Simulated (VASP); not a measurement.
# RbBH4 in VASP: further runs

The runs below take RbBH4 through single point, relaxation of cell and atoms, with PBEsol+D4.

Everything below comes from runs of VASP 6.6.1. Logs are shortened: lines on timing, memory, paths and dates and some standing lists are left out, and cuts for length are marked.

## (1) The cell of the first run

The typed cell holds 6 atoms: a = 5.190 Å, b = 5.190 Å, c = 5.190 Å, α = 60.06°, β = 60.06°, γ = 60.06°.

## (2) Single point, PBEsol+D4

Contents of INCAR:

```
SYSTEM = RbBH4
  PREC = Accurate
  ENCUT = 500
  EDIFF = 1E-6
  ISMEAR = 0
  SIGMA = 0.01
  LREAL = .False.
  LASPH = .True.
  NELM = 120
  ALGO = Normal
  ISIF = 2
  LWAVE = .False.
  LCHARG = .True.
  GGA = PS
  IVDW = 13
  LELF = .True.
  LVHAR = .True.
  NBANDS = 17
  ISYM = 0
  GGA_COMPAT = .False.
```

Contents of KPOINTS:

```
Automatic mesh
0
Gamma
  3 3 3
  0.5 0.5 0.5
```

Contents of POSCAR:

```
RbBH4
1.0
   -0.0030984154      3.6695401083      3.6695401083
    3.6695401083     -0.0030984154      3.6695401083
    3.6695401083      3.6695401083     -0.0030984154
Rb B H
1 1 4
Direct
    0.0000497310      0.0000497310      0.0000497310
    0.4999897243      0.4999897243      0.4999897243
    0.5975513597      0.5975513597      0.5975513597
    0.2076501149      0.5973795350      0.5973795350
    0.5973795350      0.5973795350      0.2076501149
    0.5973795350      0.2076501149      0.5973795350
```

Potentials or basis: VASP PAW PBE potentials, release 64 (Rb_sv, B, H).

On the command line:

```
cat potpaw_PBE.64/Rb_sv/POTCAR potpaw_PBE.64/B/POTCAR potpaw_PBE.64/H/POTCAR > POTCAR
mpirun -np 1 vasp_std > vasp.out
```

OUTCAR:

```text
SYSTEM = RbBH4
   PREC = Accurate
   ENCUT = 500
   EDIFF = 1E-6
   ISMEAR = 0
   LREAL = .False.
   LASPH = .True.
   NELM = 120
   ISIF = 2
   GGA = PS
   IVDW = 13
   ISYM = 0

 ion  position               nearest neighbor table
   1  0.000  0.000  0.000-   5 3.12   6 3.12   4 3.12   5 3.12   4 3.12   6 3.12   4 3.12   5 3.12
                             6 3.12   3 3.12   3 3.12   3 3.12   2 3.67   2 3.67   2 3.67   2 3.67
   2  0.500  0.500  0.500-   4 1.24   5 1.24   6 1.24   3 1.24   1 3.67   1 3.67   1 3.67   1 3.67
                             1 3.67   1 3.67
   3  0.598  0.598  0.598-   2 1.24   1 3.12   1 3.12   1 3.12
   4  0.208  0.597  0.597-   2 1.24   1 3.12   1 3.12   1 3.12
   5  0.597  0.597  0.208-   2 1.24   1 3.12   1 3.12   1 3.12
   6  0.597  0.208  0.597-   2 1.24   1 3.12   1 3.12   1 3.12

IMPORTANT INFORMATION: All symmetrisations will be switched off!
NOSYMM: (Re-)initialisation of all symmetry stuff for point group C_1.

----------------------------------------------------------------------------------------

                                     Primitive cell

  volume of cell :      98.9497

  direct lattice vectors                    reciprocal lattice vectors
    -0.003098415  3.669540108  3.669540108    -0.136084403  0.136199404  0.136199404
     3.669540108 -0.003098415  3.669540108     0.136199404 -0.136084403  0.136199404
     3.669540108  3.669540108 -0.003098415     0.136199404  0.136199404 -0.136084403

  length of vectors
     5.189514314  5.189514314  5.189514314     0.235837911  0.235837911  0.235837911

  position of ions in fractional coordinates (direct lattice)
     0.000049731  0.000049731  0.000049731
     0.499989724  0.499989724  0.499989724
     0.597551360  0.597551360  0.597551360
     0.207650115  0.597379535  0.597379535
     0.597379535  0.597379535  0.207650115
     0.597379535  0.207650115  0.597379535

  ion indices of the primitive-cell ions
   primitive index   ion index
                 1           1
                 2           2
                 3           3
                 4           4
                 5           5
                 6           6

----------------------------------------------------------------------------------------

 KPOINTS: Automatic mesh

Automatic generation of k-mesh.
 Grid dimensions read from file:
 generate k-points for:    3    3    3

 Generating k-lattice:

  Cartesian coordinates                     Fractional coordinates (reciprocal lattice)
    -0.045361468  0.045399801  0.045399801     0.333333333  0.000000000  0.000000000
     0.045399801 -0.045361468  0.045399801     0.000000000  0.333333333  0.000000000
     0.045399801  0.045399801 -0.045361468     0.000000000  0.000000000  0.333333333

  Length of vectors
     0.078612637  0.078612637  0.078612637

  Shift w.r.t. Gamma in fractional coordinates (k-lattice)
     0.500000000  0.500000000  0.500000000

 Subroutine IBZKPT returns following result:
 ===========================================

 Found     14 irreducible k-points:

 Following reciprocal coordinates:
            Coordinates               Weight
  0.166667  0.166667  0.166667      2.000000
  0.500000  0.166667  0.166667      2.000000
  0.166667  0.500000  0.166667      2.000000
  0.166667  0.166667  0.500000      2.000000
 -0.166667  0.166667  0.166667      2.000000
  0.166667 -0.166667  0.166667      2.000000
  0.166667  0.166667 -0.166667      2.000000
  0.500000  0.500000  0.166667      2.000000
  0.500000 -0.166667  0.500000      2.000000
  0.166667  0.500000  0.500000      2.000000
 -0.166667  0.500000  0.166667      2.000000
  0.166667 -0.166667  0.500000      2.000000
  0.500000  0.166667 -0.166667      2.000000
  0.500000  0.500000  0.500000      1.000000
   k-points           NKPTS =     14   k-points in BZ     NKDIM =     14   number of bands    NBANDS=     17
   number of dos      NEDOS =    301   number of ions     NIONS =      6
   total plane-waves  NPLWV =  64000
   dimension x,y,z NGX =    40 NGY =   40 NGZ =   40
   dimension x,y,z NGXF=    80 NGYF=   80 NGZF=   80
   ions per type =               1   1   4
   NGX,Y,Z   is equivalent  to a cutoff of  12.81, 12.81, 12.81 a.u.
   NGXF,Y,Z  is equivalent  to a cutoff of  25.63, 25.63, 25.63 a.u.
 SYSTEM =  RbBH4
   PREC   = accura    normal or accurate (medium, high low for compatibility)
   ISTART =      0    job   : 0-new  1-cont  2-samecut
   ICHARG =      2    charge: 1-file 2-atom 10-const
   ISPIN  =      1    spin polarized calculation?
   LNONCOLLINEAR =      F non collinear calculations
   LSORBIT =      F    spin-orbit coupling
   LASPH  =      T    aspherical Exc in radial PAW
   ENCUT  =  500.0 eV  36.75 Ry    6.06 a.u.   9.46  9.46  9.46*2*pi/ulx,y,z
   NELM   =    120;   NELMIN=  2; NELMDL= -5     # of ELM steps
   EDIFF  = 0.1E-05   stopping-criterion for ELM
   LREAL  =      F    real-space projection
   EDIFFG = 0.1E-04   stopping-criterion for IOM
[... 25 lines left out ...]
   IVDW    =    13    specifies the selected vdW correction
   LEPSILON=     F    determine dielectric tensor
   LRPA    =     F    only Hartree local field effects (RPA)
 non-spin polarized calculation
 Gauss-broadening in eV      SIGMA  =   0.01
  energy-cutoff  :      500.00
  volume of cell :       98.95
 maximum number of plane-waves:      2535
 NGX is ok and might be reduce to    40
   NGX = 19   NGY = 19   NGZ = 19

 number of electron      15.9999999 magnetization

 Free energy of the ion-electron system (eV)
  ---------------------------------------------------
  ext. energy  EPLUGINS =         0.00000000
  ---------------------------------------------------
  free energy    TOTEN  =       -23.36165966 eV

  energy without entropy =      -23.36165966  energy(sigma->0) =      -23.36165966

 E-fermi :  -3.7541     XC(G=0):  -6.6919

 val. band max:       -3.8776028125   @ k =   0.1667   0.1667   0.1667
 cond. band min:       2.0945827248   @ k =   0.1667   0.1667   0.1667
 fundamental gap:      5.9721855373
 Fermi energy:        -3.7541377535

 k-point     1 :       0.1667    0.1667    0.1667
  band No.  band energies     occupation
      1     -27.9248      2.00000
      2     -12.0355      2.00000
      3     -11.9958      2.00000
      4     -11.9958      2.00000
      5      -9.1477      2.00000
      6      -4.0436      2.00000
[... 9 lines left out ...]
     16       8.4366      0.00000
     17       8.9817      0.00000

 k-point     2 :       0.5000    0.1667    0.1667
  band No.  band energies     occupation
      1     -27.9226      2.00000
      2     -12.1164      2.00000
      3     -12.0231      2.00000
      4     -12.0011      2.00000
      5      -8.8991      2.00000
      6      -4.5109      2.00000
[... 9 lines left out ...]
     16       7.5783      0.00000
     17       7.5844      0.00000

 k-point     3 :       0.1667    0.5000    0.1667
  band No.  band energies     occupation
      1     -27.9226      2.00000
      2     -12.1164      2.00000
      3     -12.0231      2.00000
      4     -12.0011      2.00000
      5      -8.8991      2.00000
      6      -4.5109      2.00000
[... 9 lines left out ...]
     16       7.5783      0.00000
     17       7.5844      0.00000

 k-point     4 :       0.1667    0.1667    0.5000
  band No.  band energies     occupation
      1     -27.9226      2.00000
      2     -12.1164      2.00000
      3     -12.0231      2.00000
      4     -12.0011      2.00000
      5      -8.8991      2.00000
      6      -4.5109      2.00000
[... 9 lines left out ...]
     16       7.5783      0.00000
     17       7.5844      0.00000
[... 143 lines left out ...]
      1     -27.9218      2.00000
      2     -12.0948      2.00000
      3     -12.0432      2.00000
      4     -12.0215      2.00000
      5      -8.9003      2.00000
      6      -4.4698      2.00000
[... 9 lines left out ...]
     16       7.0517      0.00000
     17       7.7238      0.00000

 k-point    13 :       0.5000    0.1667   -0.1667
  band No.  band energies     occupation
      1     -27.9218      2.00000
      2     -12.0948      2.00000
      3     -12.0432      2.00000
      4     -12.0215      2.00000
      5      -8.9003      2.00000
      6      -4.4698      2.00000
[... 9 lines left out ...]
     16       7.0517      0.00000
     17       7.7238      0.00000

 k-point    14 :       0.5000    0.5000    0.5000
  band No.  band energies     occupation
      1     -27.9225      2.00000
      2     -12.1481      2.00000
      3     -12.0010      2.00000
      4     -12.0010      2.00000
      5      -8.8479      2.00000
      6      -4.6268      2.00000
[... 9 lines left out ...]
     16       7.2213      0.00000
     17       7.2213      0.00000

------------------------ aborting loop because EDIFF is reached ----------------------------------------

  DFT-D4 for vdW energy calculation

  Edisp (eV):   -0.15587

  FORCE on cell =-STRESS in cart. coord.  units (eV):
  Direction    XX          YY          ZZ          XY          YZ          ZX
  --------------------------------------------------------------------------------------
  -------------------------------------------------------------------------------------
  Total      -1.26177    -1.26171    -1.26171    -0.00035    -0.00035    -0.00035
  in kB     -20.43029   -20.42944   -20.42935    -0.00569    -0.00575    -0.00571
  external pressure =      -20.43 kB  Pullay stress =        0.00 kB

 VOLUME and BASIS-vectors are now :
 -----------------------------------------------------------------------------
  energy-cutoff  :      500.00
  volume of cell :       98.95
      direct lattice vectors                 reciprocal lattice vectors
    -0.003098415  3.669540108  3.669540108    -0.136084403  0.136199404  0.136199404
     3.669540108 -0.003098415  3.669540108     0.136199404 -0.136084403  0.136199404
     3.669540108  3.669540108 -0.003098415     0.136199404  0.136199404 -0.136084403

 POSITION                                       TOTAL-FORCE (eV/Angst)
 -----------------------------------------------------------------------------------
      0.00036      0.00036      0.00036        -0.000060     -0.000072     -0.000086
      3.66792      3.66792      3.66792        -0.000264     -0.000240     -0.000224
      4.38363      4.38363      4.38363         0.011471      0.011465      0.011465
      4.38357      2.95224      2.95224         0.011432     -0.011287     -0.011288
      2.95224      2.95224      4.38357        -0.011291     -0.011293      0.011425
      2.95224      4.38357      2.95224        -0.011289      0.011426     -0.011292
 -----------------------------------------------------------------------------------
    total drift:                               -0.000007      0.000039      0.000078

  FREE ENERGIE OF THE ION-ELECTRON SYSTEM (eV)
  ---------------------------------------------------
  free  energy   TOTEN  =       -23.5175294349 eV

  energy  without entropy=      -23.5175294349  energy(sigma->0) =      -23.51752943
```

It took 41 s on 1 thread of Intel Xeon 8481C, shared host; peak memory 0.24 GiB.

Results:

| Quantity | Value |
| --- | --- |
| Free energy | -23.5175 eV |
| Pressure | -2.0 GPa |
| Largest force | 0.020 eV/Å |
| Band gap on the k mesh | 5.97 eV |
| Dispersion energy per atom | -0.026 eV |

Forces on the atoms (eV/Å):
```
Rb   0.000  0.000  0.000
B    0.000  0.000  0.000
H    0.011  0.011  0.011
H    0.011 -0.011 -0.011
H   -0.011 -0.011  0.011
H   -0.011  0.011 -0.011
```

Levels at points of the mesh, in eV from the valence-band top:
| k point | band 5 | band 6 | band 7 | band 8 | band 9 | band 10 | band 11 | band 12 |
| --- | --- | --- | --- | --- | --- | --- | --- | --- |
| (0.50, 0.50, 0.50) | -4.97 | -0.75 | -0.12 | -0.12 | 6.91 | 7.76 | 9.29 | 9.29 |

Caveat: the PAW data sets were made with another functional, which shifts forces and pressure a little; a shifted mesh leaves out Γ, where band edges can lie. A k mesh can miss the band edges.

## (3) Single point, PBEsol+D4

This run uses another cell than the first one, of 9.61 Å³/atom.

Contents of INCAR:

```
ALGO     = Normal         # electronic algorithm
EDIFF    = 1E-6           # SCF threshold, eV
ENCUT    = 500            # plane-wave cutoff, eV
GGA      = PS             # functional
GGA_COMPAT= False        
ISIF     = 2              # what is computed and relaxed
ISMEAR   = 0              # smearing method
ISYM     = 0            
IVDW     = 13             # dispersion correction
LASPH    = True           # aspherical terms in the spheres
LCHARG   = False          # write CHGCAR
LREAL    = False          # projectors in reciprocal space
LWAVE    = False          # write WAVECAR
NBANDS   = 17             # bands
NELM     = 120            # most SCF steps
PREC     = Accurate       # precision mode
SIGMA    = 0.01           # smearing width, eV
```

KPOINTS is that of step 2.

Contents of POSCAR:

```
RbBH4
1.0
   -0.0561105865      3.0388836429      3.0388836429
    3.0388836429     -0.0561105865      3.0388836429
    3.0388836429      3.0388836429     -0.0561105865
Rb B H
1 1 4
Direct
    0.0007322487      0.0007322487      0.0007322487
    0.5000064928      0.5000064928      0.5000064928
    0.6167670531      0.6167670531      0.6167670531
    0.1583652062      0.6120644996      0.6120644996
    0.6120644996      0.6120644996      0.1583652062
    0.6120644996      0.1583652062      0.6120644996
```

Potentials or basis: VASP PAW PBE potentials, release 64 (Rb_sv, B, H).

On the command line:

```
cat potpaw_PBE.64/Rb_sv/POTCAR potpaw_PBE.64/B/POTCAR potpaw_PBE.64/H/POTCAR > POTCAR
mpirun -np 1 vasp_std > vasp.out
```

Run time: 28 s. Hardware: 1 thread of Intel Xeon (Emerald Rapids), shared host; peak memory 0.18 GiB.

It converged, with:

| Item | Value |
| --- | --- |
| Free energy | -23.1901 eV |
| Pressure | 10.0 GPa |
| Largest force | 0.021 eV/Å |
| Band gap on the k mesh | 5.94 eV (least direct gap 5.96 eV) |
| Dispersion energy per atom | -0.046 eV |

Forces in eV/Å, atoms in the order of the input:
```
Rb   0.000  0.000  0.000
B   -0.001 -0.001 -0.001
H    0.012  0.012  0.012
H    0.011 -0.011 -0.011
H   -0.011 -0.011  0.011
H   -0.011  0.011 -0.011
```

Levels at points of the mesh, in eV from the valence-band top:
| k point | band 6 | band 7 | band 8 | band 9 | band 10 | band 11 |
| --- | --- | --- | --- | --- | --- | --- |
| (0.50, 0.50, 0.50) | -1.93 | -0.52 | -0.52 | 7.68 | 9.60 | 10.56 |

Caveat: the k points lie up to 0.59 Å⁻¹ apart; the PAW data sets were made with another functional, which shifts forces and pressure a little; a shifted mesh leaves out Γ, where band edges can lie.

## (4) Relaxation of cell and atoms, PBEsol+D4, target pressure 5 GPa, at which the enthalpy is minimised

This run uses another cell than the first one, of 13.73 Å³/atom.

Contents of INCAR:

```
  PREC = Accurate
  ENCUT = 500
  EDIFF = 1E-7
  ISMEAR = 0
  SIGMA = 0.01
  LREAL = F
  LASPH = T
  NELM = 120
  ALGO = Normal
  ISIF = 3
  LWAVE = F
  LCHARG = F
  GGA = PS
  IVDW = 13
  IBRION = 2
  NSW = 100
  EDIFFG = -0.01
  ISYM = 0
  PSTRESS = 50.0
  GGA_COMPAT = F
  NELMIN = 4
```

KPOINTS is that of step 3.

Contents of POSCAR:

```
RbBH4
1.0
    0.0000000000      3.4532400000      3.4532400000
    3.4532400000      0.0000000000      3.4532400000
    3.4532400000      3.4532400000      0.0000000000
Rb B H
1 1 4
Direct
    0.0000000000      0.0000000000      0.0000000000
    0.5000000000      0.5000000000      0.5000000000
    0.6024150000      0.6024150000      0.6024150000
    0.1927540000      0.6024150000      0.6024150000
    0.6024150000      0.6024150000      0.1927540000
    0.6024150000      0.1927540000      0.6024150000
```

On the command line:

```
cat potpaw_PBE.64/Rb_sv/POTCAR potpaw_PBE.64/B/POTCAR potpaw_PBE.64/H/POTCAR > POTCAR
mpirun -np 1 vasp_std > vasp.out
```

Wall time 7.7 min (1 thread of Intel Xeon (Emerald Rapids), shared host); peak memory 0.26 GiB.

Results (log left out):

| Item | Value |
| --- | --- |
| Free energy | -23.5048 eV |
| Relaxed volume | 10.71 Å³/atom |
| Relaxed cell | a = 4.496 Å, b = 4.496 Å, c = 4.496 Å, α = 60.00°, β = 60.00°, γ = 60.00° |
| Space group after relaxing (to 0.1 Å) | F-43m (No. 216) |
| Energy change on relaxing (the run minimises the enthalpy) | +26.7 meV/atom |
| Ionic steps | 10 |
| Pressure after relaxing | 5.0 GPa |
| Largest force after relaxing | 0.006 eV/Å |
| Band gap on the k mesh | 6.09 eV (least direct gap 6.11 eV) |
| Dispersion energy per atom | -0.041 eV |

Forces in eV/Å, atoms in the order of the input:
```
Rb   0.000  0.000  0.000
B   -0.001 -0.001 -0.001
H   -0.003 -0.003 -0.003
H   -0.003  0.003  0.003
H    0.003  0.003 -0.003
H    0.003 -0.003  0.003
```

The path:
```tsv
step	energy change (eV)	largest force (eV/Å)	pressure (GPa)	volume (Å³)
1	0.0000	0.2167	-0.17	82.36
2	0.0080	0.5058	1.68	77.19
3	0.1231	0.9904	5.55	69.72
4	0.0954	0.4559	4.82	67.52
5	0.1466	0.1501	4.19	64.77
6	0.1342	0.0715	4.26	65.14
7	0.1511	0.0390	4.71	64.54
8	0.1608	0.0217	4.96	64.22
9	0.1614	0.0207	4.97	64.21
10	0.1600	0.0059	4.99	64.25
```

Final structure:
```cif
data_structure
_symmetry_space_group_name_H-M 'P 1'
_symmetry_Int_Tables_number 1
_cell_length_a 4.4956
_cell_length_b 4.4956
_cell_length_c 4.4956
_cell_angle_alpha 60.000
_cell_angle_beta 60.000
_cell_angle_gamma 60.000
_cell_volume 64.25
loop_
_atom_site_label
_atom_site_type_symbol
_atom_site_fract_x
_atom_site_fract_y
_atom_site_fract_z
_atom_site_occupancy
Rb1 Rb 0.00000 0.00000 0.00000 1
B1 B 0.50000 0.50000 0.50000 1
H1 H 0.61125 0.61125 0.61125 1
H2 H 0.16625 0.61125 0.61125 1
H3 H 0.61125 0.61125 0.16625 1
H4 H 0.61125 0.16625 0.61125 1
```

Levels at points of the mesh, in eV from the valence-band top:
| k point | band 4 | band 5 | band 6 | band 7 | band 8 | band 9 | band 10 | band 11 | band 12 |
| --- | --- | --- | --- | --- | --- | --- | --- | --- | --- |
| (0.50, 0.50, 0.50) | -7.15 | -4.42 | -1.61 | -0.34 | -0.34 | 7.57 | 9.23 | 10.29 | 10.29 |
| (0.50, 0.00, 0.00) | -7.15 | -4.42 | -1.61 | -0.34 | -0.34 | 7.57 | 9.23 | 10.29 | 10.29 |
| (0.00, 0.00, 0.50) | -7.15 | -4.42 | -1.61 | -0.34 | -0.34 | 7.57 | 9.23 | 10.29 | 10.29 |
| (0.00, 0.50, 0.00) | -7.15 | -4.42 | -1.61 | -0.34 | -0.34 | 7.57 | 9.23 | 10.29 | 10.29 |

Caveat: the cell is relaxed towards a set pressure, so the run minimises the enthalpy, not the energy; the volume moved by over 15 % at a fixed basis, so the end points are rough; the PAW data sets were made with another functional, which shifts forces and pressure a little; a shifted mesh leaves out Γ, where band edges can lie. A k mesh can miss the band edges.

## (5) Summary

| task | cell | gap on the mesh (eV) | pressure (GPa) | largest force (eV/Å) |
| --- | --- | --- | --- | --- |
| single point | a = 5.190 Å, angles 60.1°, 6 atoms, atomic positions A | 5.97 | -2.0 | 0.02 |
| single point | a = 4.298 Å, angles 61.2°, 6 atoms, atomic positions B | 5.94 | 10.0 | 0.02 |
| relaxation of cell and atoms | relaxed to 5 GPa from a = 4.884 Å, angles 60.0°, 6 atoms, atomic positions C | 6.09 | 5.0 | 0.01 |

Alike in all rows: level PBEsol+D4; potentials or basis VASP PAW PBE potentials, release 64 (Rb_sv, B, H); no spin polarisation; k mesh 3 × 3 × 3, shifted; cutoff (eV) 500; smearing gaussian 0.01 eV.

Caveats: some runs use coarse meshes; the PAW data sets were made with another functional, which shifts forces and pressure a little; a shifted mesh leaves out Γ, where band edges can lie; the cell is relaxed towards a set pressure, so the run minimises the enthalpy, not the energy (at least some runs); the volume moved by over 15 % at a fixed basis, so the end points are rough (at least some runs).

Total energies depend on the potentials used, so only differences within one code and one set of settings carry meaning.
